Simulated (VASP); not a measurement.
**The defect Pt_Cd in Na2CdCl4 (Pbam)**

Aim: the formation energy and local structure of the defect Pt_Cd in Na2CdCl4 (Pbam). The start is a computed cell from the Materials Project.

Method: PBEsol; plane waves and PAW (Na, Cd, Cl), in the first sound run; inputs show where later runs differ, in VASP 6.6.1.

This is a report of a sequence of runs, with most program output left out.

### Step 1. The host crystal

It takes space group Pbam (No. 55, orthorhombic). Conventional cell: a = 7.005 Å, b = 11.943 Å, c = 3.930 Å, α = 90.00°, β = 90.00°, γ = 90.00°. Nearest to Na lie 7 Cl at 2.81 to 3.44 Å. Nearest to Cd lie 6 Cl at 2.60 to 2.67 Å. Cl has 2 Cd at 2.67 Å and 3 Na at 2.91 to 3.44 Å nearest. Cl has 1 Cd at 2.60 Å and 4 Na at 2.81 to 2.82 Å nearest. Farther neighbours and most contacts between anions are not listed.

Structure file:

```cif
data_structure
_symmetry_space_group_name_H-M 'Pbam'
_symmetry_Int_Tables_number 55
_cell_length_a 7.0048
_cell_length_b 11.9426
_cell_length_c 3.9302
_cell_angle_alpha 90.000
_cell_angle_beta 90.000
_cell_angle_gamma 90.000
_cell_volume 328.78
loop_
_atom_site_label
_atom_site_type_symbol
_atom_site_symmetry_multiplicity
_atom_site_Wyckoff_symbol
_atom_site_fract_x
_atom_site_fract_y
_atom_site_fract_z
_atom_site_occupancy
Na1 Na 4 h 0.08802 0.68352 0.50000 1
Cd1 Cd 2 a 0.50000 0.50000 0.00000 1
Cl1 Cl 4 h 0.74798 0.54385 0.50000 1
Cl2 Cl 4 g 0.12595 0.20437 0.00000 1
```

### Step 2. The host at zero pressure

The later steps need the crystal at this functional's own lattice; a raised cutoff keeps the stress reliable while the cell changes.

The input, INCAR:

```
SYSTEM = Na2CdCl4
PREC = Normal
ENCUT = 360
EDIFF = 1E-05
NELM = 120
ISMEAR = 0
SIGMA = 0.05
LREAL = Auto
ALGO = Fast
GGA = PS
NBANDS = 56
LORBIT = 11
LWAVE = .FALSE.
LCHARG = .FALSE.
KPAR = 2
NCORE = 2
IBRION = 2
NSW = 40
ISIF = 3
EDIFFG = -0.03
POTIM = 0.4
```

The input, POSCAR:

```
Na2CdCl4
1.0
    7.0048088000      0.0000000000      0.0000000000
    0.0000000000     11.9425902000      0.0000000000
    0.0000000000      0.0000000000      3.9301640000
Na Cd Cl
4 2 8
Direct
    0.0880213800      0.6835188900      0.5000000000
    0.9119786200      0.3164811100      0.5000000000
    0.4119786200      0.1835188900      0.5000000000
    0.5880213800      0.8164811100      0.5000000000
    0.5000000000      0.5000000000      0.0000000000
    0.0000000000      0.0000000000      0.0000000000
    0.7479776700      0.5438460200      0.5000000000
    0.2520223300      0.4561539800      0.5000000000
    0.1259451700      0.2043722900      0.0000000000
    0.8740548300      0.7956277100      0.0000000000
    0.6259451700      0.2956277100      0.0000000000
    0.3740548300      0.7043722900      0.0000000000
    0.2479776700      0.9561539800      0.5000000000
    0.7520223300      0.0438460200      0.5000000000
```

The input, KPOINTS:

```
Automatic mesh
0
Gamma
2 2 4
0 0 0
```

The projector-augmented-wave data sets are Na, Cd and Cl (PBE family, release 64).

Launch:

```console
mpirun -np 4 vasp_std
```

Elapsed: 3.8 min, on 4 MPI ranks of AMD EPYC 7R43, shared host; peak memory 0.67 GiB.

The gap is read on the k-mesh alone, so it is an upper bound where the band edges lie off the mesh. The PAW data sets were made with PBE, which is usual practice but a small mismatch for other functionals. The data set Na keeps the semicore shell frozen, which is cheaper and a little less accurate. The run keeps the 8 symmetry operations of its start, so it cannot find a distortion of lower symmetry.

Step by step:

```
step  energy less that of the first step (eV)  largest force (eV/Å)  pressure (GPa)  volume (Å³)
   1                                   0.0000                0.0920           -0.92       328.78
   2                                  -0.0210                0.0122           -0.35       323.66
   3                                  -0.0230                0.0637            0.08       320.37
   4                                  -0.0234                0.0474           -0.02       321.25
   5                                  -0.0234                0.0437           -0.03       321.40
   6                                  -0.0240                0.0388           -0.05       321.11
   7                                  -0.0253                0.0093           -0.01       320.22
```

```
conventional cell, symmetrised  before   after  change
                         a (Å)   7.005   6.937  -1.0 %
                         b (Å)  11.943  11.838  -0.9 %
                         c (Å)   3.930   3.899  -0.8 %
              volume (Å³/atom)   23.48   22.87  -2.6 %
```

Final coordinates:

```cif
data_structure
_symmetry_space_group_name_H-M 'P 1'
_symmetry_Int_Tables_number 1
_cell_length_a 6.9373
_cell_length_b 11.8376
_cell_length_c 3.8993
_cell_angle_alpha 90.000
_cell_angle_beta 90.000
_cell_angle_gamma 90.000
_cell_volume 320.22
loop_
_atom_site_label
_atom_site_type_symbol
_atom_site_fract_x
_atom_site_fract_y
_atom_site_fract_z
_atom_site_occupancy
Na1 Na 0.08827 0.68338 0.50000 1
Na2 Na 0.91173 0.31662 0.50000 1
Na3 Na 0.41173 0.18338 0.50000 1
Na4 Na 0.58827 0.81662 0.50000 1
Cd5 Cd 0.50000 0.50000 0.00000 1
Cd6 Cd 0.00000 0.00000 0.00000 1
Cl7 Cl 0.74827 0.54384 0.50000 1
Cl8 Cl 0.25173 0.45616 0.50000 1
Cl9 Cl 0.12613 0.20463 0.00000 1
Cl10 Cl 0.87387 0.79537 0.00000 1
Cl11 Cl 0.62613 0.29537 0.00000 1
Cl12 Cl 0.37387 0.70463 0.00000 1
Cl13 Cl 0.24827 0.95616 0.50000 1
Cl14 Cl 0.75173 0.04384 0.50000 1
```

A gap read on the k-mesh alone can miss the band edges.

This step gave:

- electronic cycles: 51
- electrons: 84
- free energy (TOTEN): -45.05 eV
- Fermi energy: 0.2562 eV
- metallic: no
- gap on the k-mesh: 3.675 eV
- least direct gap on the k-mesh: 3.675 eV

The run ended after 7 ionic steps, 0.025 eV below its first step, once forces and stress met EDIFFG = -0.03.

### Step 3. The host's dielectric tensor, for the charge correction

Charged cells interact with their images through the host's screening, so the correction needs its dielectric constant.

The input, INCAR:

```
SYSTEM = Na2CdCl4
PREC = Accurate
ENCUT = 300
EDIFF = 1E-08
NELM = 120
ISMEAR = 0
SIGMA = 0.05
LREAL = .FALSE.
ALGO = Normal
GGA = PS
NBANDS = 56
LWAVE = .FALSE.
LCHARG = .FALSE.
KPAR = 4
LEPSILON = .TRUE.
IBRION = 8
NSW = 1
```

The input, POSCAR:

```
Na2CdCl4
1.0
    6.9373495641      0.0000000000      0.0000000000
    0.0000000000     11.8375573621      0.0000000000
    0.0000000000      0.0000000000      3.8993147329
Na Cd Cl
4 2 8
Direct
    0.0882721413      0.6833758371      0.5000000000
    0.9117278587      0.3166241629      0.5000000000
    0.4117278587      0.1833758371      0.5000000000
    0.5882721413      0.8166241629      0.5000000000
    0.5000000000      0.5000000000      0.0000000000
    0.0000000000      0.0000000000      0.0000000000
    0.7482696536      0.5438426545      0.5000000000
    0.2517303464      0.4561573455      0.5000000000
    0.1261284663      0.2046266138      0.0000000000
    0.8738715337      0.7953733862      0.0000000000
    0.6261284663      0.2953733862      0.0000000000
    0.3738715337      0.7046266138      0.0000000000
    0.2482696536      0.9561573455      0.5000000000
    0.7517303464      0.0438426545      0.5000000000
```

The input, KPOINTS:

```
Automatic mesh
0
Gamma
4 2 6
0 0 0
```

Launch:

```console
mpirun -np 4 vasp_std
```

Run time: 46 min. Hardware: 4 MPI ranks.

The run was stopped at its time limit, and its numbers are not used.

### Step 4. The supercell without the defect

System of this step: Na2CdCl4 (Pbam). The cell holds 42 atoms: 12 Na, 6 Cd and 24 Cl. Cell: a = 6.937 Å, b = 11.838 Å, c = 11.698 Å, α = 90.0°, β = 90.0°, γ = 90.0°. It derives from Na2CdCl4 (Na2CdCl4 (Pbam)).

The same cell, mesh and cutoff without the defect give the energy to subtract and, in a gapped host, the band edges to count from, so that most errors cancel.

The input, INCAR:

```
SYSTEM = Na2CdCl4
PREC = Normal
ENCUT = 300
EDIFF = 1E-05
NELM = 120
ISMEAR = 0
SIGMA = 0.05
LREAL = Auto
ALGO = Fast
GGA = PS
LORBIT = 11
LWAVE = .FALSE.
LCHARG = .FALSE.
NCORE = 4
```

The input, POSCAR:

```
Na2CdCl4
1.0
    6.9373495641      0.0000000000      0.0000000000
    0.0000000000     11.8375573621      0.0000000000
    0.0000000000      0.0000000000     11.6979441987
Na Cd Cl
12 6 24
Direct
    0.0882721413      0.6833758371      0.1666666667
    0.0882721413      0.6833758371      0.5000000000
    0.0882721413      0.6833758371      0.8333333333
    0.9117278587      0.3166241629      0.1666666667
    0.9117278587      0.3166241629      0.5000000000
    0.9117278587      0.3166241629      0.8333333333
    0.4117278587      0.1833758371      0.1666666667
    0.4117278587      0.1833758371      0.5000000000
    0.4117278587      0.1833758371      0.8333333333
    0.5882721413      0.8166241629      0.1666666667
    0.5882721413      0.8166241629      0.5000000000
    0.5882721413      0.8166241629      0.8333333333
    0.5000000000      0.5000000000      0.0000000000
    0.5000000000      0.5000000000      0.3333333333
    0.5000000000      0.5000000000      0.6666666667
    0.0000000000      0.0000000000      0.0000000000
    0.0000000000      0.0000000000      0.3333333333
    0.0000000000      0.0000000000      0.6666666667
    0.7482696536      0.5438426545      0.1666666667
    0.7482696536      0.5438426545      0.5000000000
    0.7482696536      0.5438426545      0.8333333333
    0.2517303464      0.4561573455      0.1666666667
    0.2517303464      0.4561573455      0.5000000000
    0.2517303464      0.4561573455      0.8333333333
    0.1261284663      0.2046266138      0.0000000000
    0.1261284663      0.2046266138      0.3333333333
    0.1261284663      0.2046266138      0.6666666667
    0.8738715337      0.7953733862      0.0000000000
    0.8738715337      0.7953733862      0.3333333333
    0.8738715337      0.7953733862      0.6666666667
    0.6261284663      0.2953733862      0.0000000000
    0.6261284663      0.2953733862      0.3333333333
    0.6261284663      0.2953733862      0.6666666667
    0.3738715337      0.7046266138      0.0000000000
    0.3738715337      0.7046266138      0.3333333333
    0.3738715337      0.7046266138      0.6666666667
    0.2482696536      0.9561573455      0.1666666667
    0.2482696536      0.9561573455      0.5000000000
    0.2482696536      0.9561573455      0.8333333333
    0.7517303464      0.0438426545      0.1666666667
    0.7517303464      0.0438426545      0.5000000000
    0.7517303464      0.0438426545      0.8333333333
```

The input, KPOINTS:

```
Automatic mesh
0
Gamma
2 1 1
0 0 0
```

Launch:

```console
mpirun -np 4 vasp_std
```

Wall time 1.7 min (4 MPI ranks); peak memory 0.53 GiB; 6.6 min of CPU time.

Numbers from this step:

```yaml
electronic_cycles: 18
electrons: 252
free_energy_toten: -134.9413 eV
fermi_energy: 0.2314 eV
gap_on_the_k_mesh: 3.670 eV
```

No direct gap is given, since this cell folds other wave vectors onto the zone centre.

The perfect cell has a gap of 3.67 eV on this mesh, with its valence-band top at -0.021 eV, and only the neutral defect is run.

### Step 5. Reference Cd

This step: PBEsol; plane waves and PAW (Cd) (VASP 6.6.1).

System of this step: Cd. Symmetry: P6_3/mmc, No. 194, hexagonal system. The conventional cell has a = 2.980 Å, b = 2.980 Å, c = 5.620 Å, α = 90.00°, β = 90.00°, γ = 120.00°. Nearest to Cd lie 12 Cd at 2.98 to 3.29 Å.

The reference for Cd is its crystal, relaxed at the cutoff of the large cell.

The input, INCAR:

```
SYSTEM = Cd
PREC = Normal
ENCUT = 300
EDIFF = 1E-05
NELM = 120
ISMEAR = 1
SIGMA = 0.1
LREAL = Auto
ALGO = Fast
GGA = PS
NBANDS = 18
LORBIT = 11
LWAVE = .FALSE.
LCHARG = .FALSE.
KPAR = 4
IBRION = 2
NSW = 25
ISIF = 3
EDIFFG = -0.02
POTIM = 0.4
```

The input, POSCAR:

```
Cd
1.0
    2.9800000000      0.0000000000      0.0000000000
   -1.4900000000      2.5807557033      0.0000000000
    0.0000000000      0.0000000000      5.6202800000
Cd
2
Direct
    0.0000000000      0.0000000000      0.0000000000
    0.3333333333      0.6666666667      0.5000000000
```

The input, KPOINTS:

```
Automatic mesh
0
Gamma
10 10 5
0 0 0
```

Potentials, in the order of the species: Cd (PBE family, release 64).

Launch:

```console
mpirun -np 4 vasp_std
```

The job ended after 27 s (4 MPI ranks; peak memory 0.36 GiB).

The k-mesh is coarse for a metal. The run keeps the 24 symmetry operations of its start, so it cannot find a distortion of lower symmetry.

The steps of the relaxation:

```
step  energy less that of the first step (eV)  largest force (eV/Å)  pressure (GPa)  volume (Å³)
   1                                   0.0000                0.0000           -1.31        43.22
   2                                  -0.0051                0.0000           -0.26        42.35
   3                                  -0.0053                0.0000            0.23        42.02
   4                                  -0.0053                0.0000            0.18        42.09
   5                                  -0.0053                0.0000            0.10        42.14
   6                                  -0.0053                0.0000            0.11        42.12
   7                                  -0.0058                0.0000            0.02        42.13
   8                                  -0.0059                0.0000           -0.06        42.14
```

```
conventional cell, symmetrised  before  after  change
                         a (Å)   2.980  2.970  -0.3 %
                         b (Å)   2.980  2.970  -0.3 %
                         c (Å)   5.620  5.516  -1.9 %
              volume (Å³/atom)   21.61  21.07  -2.5 %
```

The relaxed structure:

```
Cd
1.0
     2.97024    0.00000    0.00000
    -1.48512    2.57230    0.00000
     0.00000    0.00000    5.51592
Cd
2
Cartesian
  0.0000 0.0000 0.0000
  0.0000 1.7149 2.7580
```

This step gave:

* electronic cycles: 42
* electrons: 24
* free energy (TOTEN): -2.422 eV
* Fermi energy: 2.849 eV
* metallic: yes

The run ended after 8 ionic steps, 0.006 eV below its first step, once forces and stress met EDIFFG = -0.02.

Energy at zero smearing: -2.42189 eV.

### Step 6. Reference Pt

This step: PBEsol; plane waves and PAW (Pt) (VASP 6.6.1).

System of this step: Pt. It takes space group Fm-3m (No. 225, cubic). Conventional cell: a = 3.920 Å, b = 3.920 Å, c = 3.920 Å, α = 90.00°, β = 90.00°, γ = 90.00°. Nearest to Pt lie 12 Pt at 2.77 Å.

The reference for Pt is its crystal, relaxed at the cutoff of the large cell.

INCAR: that of step 5 with these lines changed.

```diff
@@ -1,2 +1,2 @@
-SYSTEM = Cd
+SYSTEM = Pt
 PREC = Normal
@@ -10,3 +10,3 @@
 GGA = PS
-NBANDS = 18
+NBANDS = 11
 LORBIT = 11
```

The input, POSCAR:

```
Pt
1.0
    0.0000000000      1.9600000000      1.9600000000
    1.9600000000      0.0000000000      1.9600000000
    1.9600000000      1.9600000000      0.0000000000
Pt
1
Direct
    0.0000000000      0.0000000000      0.0000000000
```

The input, KPOINTS:

```
Automatic mesh
0
Gamma
12 12 12
0 0 0
```

The projector-augmented-wave data sets are Pt (PBE family, release 64).

Launch:

```console
mpirun -np 4 vasp_std
```

It took 7.4 s on 4 MPI ranks; peak memory 0.3 GiB.

The run keeps the 48 symmetry operations of its start, so it cannot find a distortion of lower symmetry.

Step by step:

```
step  energy less that of the first step (eV)  largest force (eV/Å)  pressure (GPa)  volume (Å³)
   1                                   0.0000                0.0000           -1.30        15.06
   2                                   0.0010                0.0000            2.67        14.85
   3                                  -0.0002                0.0000           -0.01        14.99
```

```
conventional cell, symmetrised  before  after  change
                         a (Å)   3.920  3.914  -0.1 %
                         b (Å)   3.920  3.914  -0.1 %
                         c (Å)   3.920  3.914  -0.1 %
              volume (Å³/atom)   15.06  14.99  -0.4 %
```

The relaxed structure:

```cif
data_structure
_symmetry_space_group_name_H-M 'P 1'
_symmetry_Int_Tables_number 1
_cell_length_a 2.7678
_cell_length_b 2.7678
_cell_length_c 2.7678
_cell_angle_alpha 60.000
_cell_angle_beta 60.000
_cell_angle_gamma 60.000
_cell_volume 14.99
loop_
_atom_site_label
_atom_site_type_symbol
_atom_site_fract_x
_atom_site_fract_y
_atom_site_fract_z
_atom_site_occupancy
Pt1 Pt 0.00000 0.00000 0.00000 1
```

This step gave:

```
electronic cycles       : 21
electrons               : 10
free energy (TOTEN)     : -6.972 eV
energy at zero smearing : -6.971 eV
Fermi energy            : 11.24 eV
```

The run ended after 3 ionic steps, 0.000 eV below its first step, once forces and stress met EDIFFG = -0.02.

Energy at zero smearing: -6.97077 eV.

(Continued in part 2 of 2.)

[Lines on the potential files, build, host, timing and source positions are cut from VASP's logs without a mark.]

[Logs are printed without paths, hosts, clocks, repeated set-up lines and the standing remarks that a program may print on its own settings, such as how far it seeks lower states.]

[Hosts, paths, dates, database ids (printed as entryN), source tags and the programs' standing remarks are cut or masked in the printed files.]

[Runs that stopped without an error message from VASP are left out.]

[In band tables of VASP the shares of atoms and orbitals are scaled to a sum of 1 inside the atoms' spheres.]
